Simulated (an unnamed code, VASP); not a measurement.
# HfO2 (P2_1/c): VASP beside the unnamed code

One calculation is typed for both programs; each brings its own data sets. How far apart do they land? The cell is taken from a series of runs on this material, whose earlier steps may have relaxed, scaled, displaced or heated it; both programs get it as it stands.

Method: plane waves, with VASP 6.6.1 beside it; r2SCAN, in the unnamed code.

**1. Starting point**

It takes space group P2_1/c (No. 14, monoclinic). The conventional cell has a = 5.115 Å, b = 5.181 Å, c = 5.297 Å, α = 90.00°, β = 99.46°, γ = 90.00°. Nearest to Hf lie 7 O at 2.04 to 2.25 Å. Nearest to O lie 4 Hf at 2.14 to 2.25 Å. Nearest to O lie 3 Hf at 2.04 to 2.14 Å. Farther neighbours and most contacts between anions are not listed.

**2. VASP: single point, r2SCAN**

With cell and atoms fixed, the geometry can't cause a difference; cores, projectors, grids and the points listed under the comparison can.

Lines of VASP's logs that name or quote its potential files are left out.

Contents of INCAR:

```
SYSTEM = HfO2
PREC = Accurate
ENCUT = 580
EDIFF = 1E-06
NELM = 120
ISMEAR = -1
SIGMA = 0.01
LREAL = .FALSE.
ALGO = Normal
METAGGA = R2SCAN
LASPH = .TRUE.
NBANDS = 56
LORBIT = 11
LWAVE = .FALSE.
LCHARG = .FALSE.
ISIF = 2
GGA_COMPAT = .FALSE.
EFERMI = MIDGAP
LMIXTAU = .TRUE.
KPAR = 2
```

Contents of POSCAR:

```
HfO2
1.0
    5.1147252449      0.0000000000      0.0043909604
    0.0000000000      5.1813143374      0.0000000000
   -0.8752188019      0.0000000000      5.2238375711
Hf O
4 8
Direct
    0.2761773384      0.4581728403      0.7082614185
    0.7238226616      0.9581728403      0.7917385815
    0.7238226616      0.5418271597      0.2917385815
    0.2761773384      0.0418271597      0.2082614185
    0.4479969725      0.7423715742      0.9784219222
    0.5520030275      0.2423715742      0.5215780778
    0.5520030275      0.2576284258      0.0215780778
    0.4479969725      0.7576284258      0.4784219222
    0.0699426689      0.3334753591      0.3442632163
    0.9300573311      0.8334753591      0.1557367837
    0.9300573311      0.6665246409      0.6557367837
    0.0699426689      0.1665246409      0.8442632163
```

Contents of KPOINTS:

```
Automatic mesh
0
Gamma
6 6 6
0 0 0
```

Potentials, in the order of the species: Hf_pv and O (PBE family, release 64).

Started as:

```console
$ mpirun -np 2 vasp_std
```

Numbers of over 12 decimals in the logs are rounded to 6 here.

What it wrote:

```text
[banner, memory and clock lines left out]
running    2 mpi-ranks, on    1 nodes
 distrk:  each k-point on    1 cores,    2 groups
 distr:  one band on    1 cores,    1 groups

 POSCAR found type information on POSCAR HfO
 POSCAR found :  2 types and      12 ions
|                                                                             |
|               ----> ADVICE to this user running VASP <----                  |
|                                                                             |
|     You enforced a specific xc type in the INCAR file but a different       |
|     [... a line on the potential file left out ...]
|     I HOPE YOU KNOW WHAT YOU ARE DOING!                                     |
|                                                                             |

 LDA part: xc-table for (None), standard interpolation
 POSCAR, INCAR and KPOINTS ok, starting setup
 FFT: planning ... GRIDC
 FFT: planning ... GRID_SOFT
 FFT: planning ... GRID
 WAVECAR not read
 entering main loop
       N       E                     dE             d eps       ncg     rms          rms(c)
DAV:   1     0.438417326345E+03    0.43842E+03   -0.54904E+04  8968   0.176E+03
DAV:   2    -0.284202089264E+03   -0.72262E+03   -0.70012E+03 11320   0.437E+02
DAV:   3    -0.321938534365E+03   -0.37736E+02   -0.37578E+02 10432   0.894E+01
DAV:   4    -0.322470300234E+03   -0.53177E+00   -0.53069E+00 11344   0.115E+01
DAV:   5    -0.322478807149E+03   -0.85069E-02   -0.85039E-02 10704   0.136E+00    0.115E+02
DAV:   6    -0.280578665119E+03    0.41900E+02   -0.71771E+01 10448   0.348E+01    0.888E+01
DAV:   7    -0.275453341108E+03    0.51253E+01   -0.84619E+00 10752   0.151E+01    0.332E+01
DAV:   8    -0.285783185656E+03   -0.10330E+02   -0.63964E+00  9760   0.140E+01    0.113E+01
DAV:   9    -0.271777222729E+03    0.14006E+02   -0.56789E+00  9544   0.107E+01    0.116E+01
DAV:  10    -0.275051096617E+03   -0.32739E+01   -0.27115E+00  9760   0.846E+00    0.406E+00
DAV:  11    -0.275094446591E+03   -0.43350E-01   -0.41365E-02 11056   0.122E+00    0.139E+00
DAV:  12    -0.275154488733E+03   -0.60042E-01   -0.10978E-02 10160   0.630E-01    0.512E-01
DAV:  13    -0.275215411995E+03   -0.60923E-01   -0.23104E-02  9728   0.976E-01    0.989E-02
DAV:  14    -0.275208747366E+03    0.66646E-02   -0.44613E-03 10184   0.499E-01    0.290E-01
DAV:  15    -0.275214179393E+03   -0.54320E-02   -0.15422E-03  9960   0.281E-01    0.999E-02
DAV:  16    -0.275215552305E+03   -0.13729E-02   -0.53360E-04 10016   0.170E-01    0.860E-02
DAV:  17    -0.275215952235E+03   -0.39993E-03   -0.17525E-04  9872   0.938E-02    0.211E-02
DAV:  18    -0.275216075912E+03   -0.12368E-03   -0.61355E-05 10128   0.546E-02    0.450E-02
DAV:  19    -0.275216084425E+03   -0.85125E-05   -0.68270E-06 10472   0.180E-02    0.193E-02
DAV:  20    -0.275216090465E+03   -0.60409E-05   -0.73950E-07  6528   0.611E-03    0.137E-02
DAV:  21    -0.275216097595E+03   -0.71294E-05   -0.14578E-06  6760   0.841E-03    0.857E-03
DAV:  22    -0.275216097141E+03    0.45346E-06   -0.37715E-07  5912   0.473E-03
   1 F= -.27521610E+03 E0= -.27521610E+03  d E =0.000000E+00
```

Parts of OUTCAR (step 2):

```text
ion  position               nearest neighbor table
   1  0.276  0.458  0.708-  12 2.04  11 2.05   5 2.14   9 2.14   6 2.16   8 2.24   7 2.25   3 3.31
                             4 3.42   4 3.42   2 3.44   2 3.44   3 3.46   3 3.56
   2  0.724  0.958  0.792-  11 2.04  12 2.05   6 2.14  10 2.14   5 2.16   7 2.24   8 2.25   4 3.31
                             3 3.42   3 3.42   1 3.44   1 3.44   4 3.46   4 3.56
   3  0.724  0.542  0.292-  10 2.04   9 2.05   7 2.14  11 2.14   8 2.16   6 2.24   5 2.25   1 3.31
                             2 3.42   2 3.42   4 3.44   4 3.44   1 3.46   1 3.56
   4  0.276  0.042  0.208-   9 2.04  10 2.05   8 2.14  12 2.14   7 2.16   5 2.24   6 2.25   2 3.31
                             1 3.42   1 3.42   3 3.44   3 3.44   2 3.46   2 3.56
   5  0.448  0.742  0.978-   1 2.14   2 2.16   4 2.24   3 2.25
   6  0.552  0.242  0.522-   2 2.14   1 2.16   3 2.24   4 2.25
   7  0.552  0.258  0.022-   3 2.14   4 2.16   2 2.24   1 2.25
   8  0.448  0.758  0.478-   4 2.14   3 2.16   1 2.24   2 2.25
   9  0.070  0.333  0.344-   4 2.04   3 2.05   1 2.14
  10  0.930  0.833  0.156-   3 2.04   4 2.05   2 2.14
  11  0.930  0.667  0.656-   2 2.04   1 2.05   3 2.14
  12  0.070  0.167  0.844-   1 2.04   2 2.05   4 2.14

  LATTYP: Found a simple monoclinic cell.
 ALAT       =     5.1147271297
 B/A-ratio  =     1.0130187214
 C/A-ratio  =     1.0355681771
 COS(beta)  =    -0.1643933562

 Subroutine GETGRP returns: Found  4 space group operations
 (whereof  2 operations were pure point group operations)

The static configuration has the point symmetry S_2 .
 The point group associated with its full space group is C_2h.

 Found     80 irreducible k-points:

   k-points           NKPTS =     80   k-points in BZ     NKDIM =     80   number of bands    NBANDS=     56

   dimension x,y,z NGX =    40 NGY =   42 NGZ =   42
   dimension x,y,z NGXF=    80 NGYF=   84 NGZF=   84

   ENCUT  =  580.0 eV  42.63 Ry    6.53 a.u.  10.04 10.17 10.40*2*pi/ulx,y,z

   NELECT =      88.0000    total number of electrons

 k-points in reciprocal lattice and weights: Automatic mesh
   0.00000000  0.00000000  0.00000000       0.005
   0.16666667  0.00000000  0.00000000       0.009
   0.33333333  0.00000000  0.00000000       0.009
   0.50000000  0.00000000  0.00000000       0.005
   0.00000000  0.16666667  0.00000000       0.009
   0.16666667  0.16666667  0.00000000       0.019
   0.33333333  0.16666667  0.00000000       0.019
   0.50000000  0.16666667  0.00000000       0.009
   0.00000000  0.33333333  0.00000000       0.009
[...]
0.33333333  0.50000000  0.50000000       0.009
   0.50000000  0.50000000  0.50000000       0.005

 average (electrostatic) potential at core
       1 -43.6983       2 -43.6983       3 -43.6983       4 -43.6983       5 -74.4227
       6 -74.4227       7 -74.4227       8 -74.4227       9 -74.0017      10 -74.0017
      11 -74.0017      12 -74.0017

 E-fermi :   4.9955

 k-point     1 :       0.0000    0.0000    0.0000
  band No.  band energies     occupation
    ...
     40       1.6957      2.00000
     41       2.1196      2.00000
     42       2.1417      2.00000
     43       2.4792      2.00000
     44       2.7198      2.00000
     45       7.7178      0.00000
     46       8.3173      0.00000
     47       8.3965      0.00000
     48       8.7472      0.00000
     49       8.9299      0.00000
    ...

 k-point     2 :       0.1667    0.0000    0.0000
  band No.  band energies     occupation
    ...
     40       1.7236      2.00000
     41       2.0609      2.00000
     42       2.1371      2.00000
     43       2.2050      2.00000
     44       2.6994      2.00000
     45       7.8681      0.00000
     46       7.9070      0.00000
     47       8.3555      0.00000
     48       8.6868      0.00000
     49       9.1051      0.00000
    ...

 k-point     3 :       0.3333    0.0000    0.0000
  band No.  band energies     occupation
    ...
     40       1.7700      2.00000
     41       1.9524      2.00000
     42       2.0972      2.00000
     43       2.1954      2.00000
     44       2.6568      2.00000
     45       7.4303      0.00000
     46       8.2016      0.00000
     47       8.4142      0.00000
     48       8.4427      0.00000
     49       9.0589      0.00000
    ...

  Total       -3.2029780     -3.2136643     -3.1484469      0.0000000      0.0000000     -0.1939887
  in kB      -37.0638186    -37.1874766    -36.4328020      0.0000000      0.0000000     -2.2447738
  external PRESSURE =     -36.8946991 kB  Pullay stress =       0.0000000 kB

  energy-cutoff  :      580.00
  volume of cell :      138.46
      direct lattice vectors                 reciprocal lattice vectors
     5.114725245  0.000000000  0.004390960     0.195485806  0.000000000  0.032752330
     0.000000000  5.181314337  0.000000000     0.000000000  0.193001222  0.000000000
    -0.875218802  0.000000000  5.223837571    -0.000164318  0.000000000  0.191402618

 POSITION                                       TOTAL-FORCE (eV/Angst)
 -----------------------------------------------------------------------------------
      0.79269      2.37394      3.70106        -0.075689     -0.021053     -0.065994
      3.00921      4.96459      4.13909         0.075689     -0.021053      0.065994
      3.44682      2.80738      1.52717         0.075689      0.021053      0.065994
      1.23030      0.21672      1.08914        -0.075689      0.021053     -0.065994
      1.43505      3.84646      5.11308         0.046104     -0.006871     -0.014709
      2.36685      1.25580      2.72706        -0.046104     -0.006871      0.014709
      2.80446      1.33485      0.11514        -0.046104      0.006871      0.014709
      1.87266      3.92551      2.50117         0.046104      0.006871     -0.014709
      0.05643      1.72784      1.79868         0.011146     -0.001871      0.043250
      4.62068      4.31850      0.81763        -0.011146     -0.001871     -0.043250
      4.18307      3.45347      3.42955        -0.011146      0.001871     -0.043250
     -0.38118      0.86282      4.41060         0.011146      0.001871      0.043250
 -----------------------------------------------------------------------------------
    total drift:                                0.000000     -0.000000      0.000000

  FREE ENERGIE OF THE ION-ELECTRON SYSTEM (eV)
  ---------------------------------------------------
  free  energy   TOTEN  =      -275.2160971414 eV

  energy  without entropy=     -275.2160971414  energy(sigma->0) =     -275.21609714

 total charge
# of ion       s       p       d       tot
------------------------------------------
    1        0.317   6.625   1.428   8.370
    2        0.317   6.625   1.428   8.370
    3        0.317   6.625   1.428   8.370
    4        0.317   6.625   1.428   8.370
    5        1.559   3.573   0.000   5.132
    6        1.559   3.573   0.000   5.132
    7        1.559   3.573   0.000   5.132
    8        1.559   3.573   0.000   5.132
    9        1.564   3.581   0.000   5.145
   10        1.564   3.581   0.000   5.145
   11        1.564   3.581   0.000   5.145
   12        1.564   3.581   0.000   5.145
--------------------------------------------------
tot         13.763  55.115   5.710  74.589

[... 3 further parts left out ...]
```

Harder data sets than Hf_pv exist (the GW ones), and pressures, volumes and forces can shift noticeably with them.

[end of part 1 of 2]

[Lines on the potential files, build, host, timing and source positions are cut from VASP's logs without a mark.]

[Logs are printed without paths, hosts, clocks, repeated set-up lines and the standing remarks that a program may print on its own settings, such as how far it seeks lower states.]

[Hosts, paths, dates, database ids (printed as entryN), source tags and the programs' standing remarks are cut or masked in the printed files.]

[VASP runs that did not converge can be left out without a line of their own.]
